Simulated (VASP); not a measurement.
# RhPb: pressure against volume scale, fitted and tested on a withheld row

System: RhPb, 3 Rh and 3 Pb in the cell, space group P6/mmm. From the study “RhPb: structure and properties in VASP”.

Method: AM05; plane waves and PAW (Rh_pv, Pb_d); AM05; plane waves and PAW (Rh_pv, Pb_d) (VASP 6.6.1). Settings shared by all rows: PAW datasets (Rh_pv, Pb_d), PAW release PBE 64, 4×4×5 k-mesh, ENCUT 400 eV, ISMEAR 1, SIGMA 0.2 eV. Spin-orbit coupling is left out, and with elements this heavy it would split and shift bands near the Fermi level. The k-sampling is coarse for a metal, so the Fermi level, pressures and the shape of the cell carry errors. With an odd electron count and no spin the cell is a metal by construction. On so coarse a mesh, imaginary modes of a metal may be numerical noise or a true instability. No search among competing phases was made, and a listed structure need not be the one stable at ambient conditions. All values are for a static lattice at zero temperature.

Computed values, one withheld:

```tsv
volume scale	pressure (GPa)
0.94	9.42
0.96	5.87
0.98	2.74
1	-0.02
1.02	?
1.04	-4.58
1.06	-6.47
```

Q: Choose a law, fit it, and give the withheld pressure (volume scale = 1.02).

**Law.** The bulk modulus is B = −dP/d ln V, and it changes with volume, so the pressure is fitted as a parabola in u = ln(V/1). In symbols, P = c0 + c1 u + c2 u², with pressure in GPa.

**Fit.** Least squares on 6 rows gives c0 = -0.028468, c1 = -130.654 and c2 = 351.659.

```tsv
volume scale	u	computed	fit	computed − fit
0.94	-0.061875	9.42	9.402	0.018
0.96	-0.040822	5.87	5.891	-0.021
0.98	-0.020203	2.74	2.755	-0.015
1	0	-0.02	-0.028	0.008
1.04	0.039221	-4.58	-4.612	0.032
1.06	0.058269	-6.47	-6.448	-0.022
```

At V = 1, where u = 0, the slope gives B = −dP/d ln V = 131 GPa. The fit crosses zero pressure at u = -2.2e-4, V = 0.9998.

Shape and fractional positions are held, so this modulus can lie above that of a cell free to relax.

**Prediction.** At volume scale = 1.02, u = 0.019803, so the law predicts -2.478 GPa. The computed value is -2.45 GPa, 0.028 above the prediction (1.1 % of it). The row lies between fitted rows, so this is an interpolation. The miss is 1.3 times the rms residual of the fit, 0.021.

Measured cost of this study's runs, whether or not they are used above (VASP, SCF, AM05, RhPb, 6 atoms, k-mesh 4×4×5, cutoff 400 eV): 7 runs, 27 to 48 s each, on 4 MPI ranks of AMD EPYC 7R43 (Zen 3), shared host.

[Lines on the potential files, build, host, timing and source positions are cut from VASP's logs without a mark.]

[Logs are printed without paths, hosts, clocks, repeated set-up lines and the standing remarks that a program may print on its own settings, such as how far it seeks lower states.]

[Hosts, paths, dates, database ids (printed as entryN), source tags and the programs' standing remarks are cut or masked in the printed files.]

[A measured line is paired with the nearest computed mode of its activity, which favours agreement.]

[In band tables of VASP the shares of atoms and orbitals are scaled to a sum of 1 inside the atoms' spheres.]
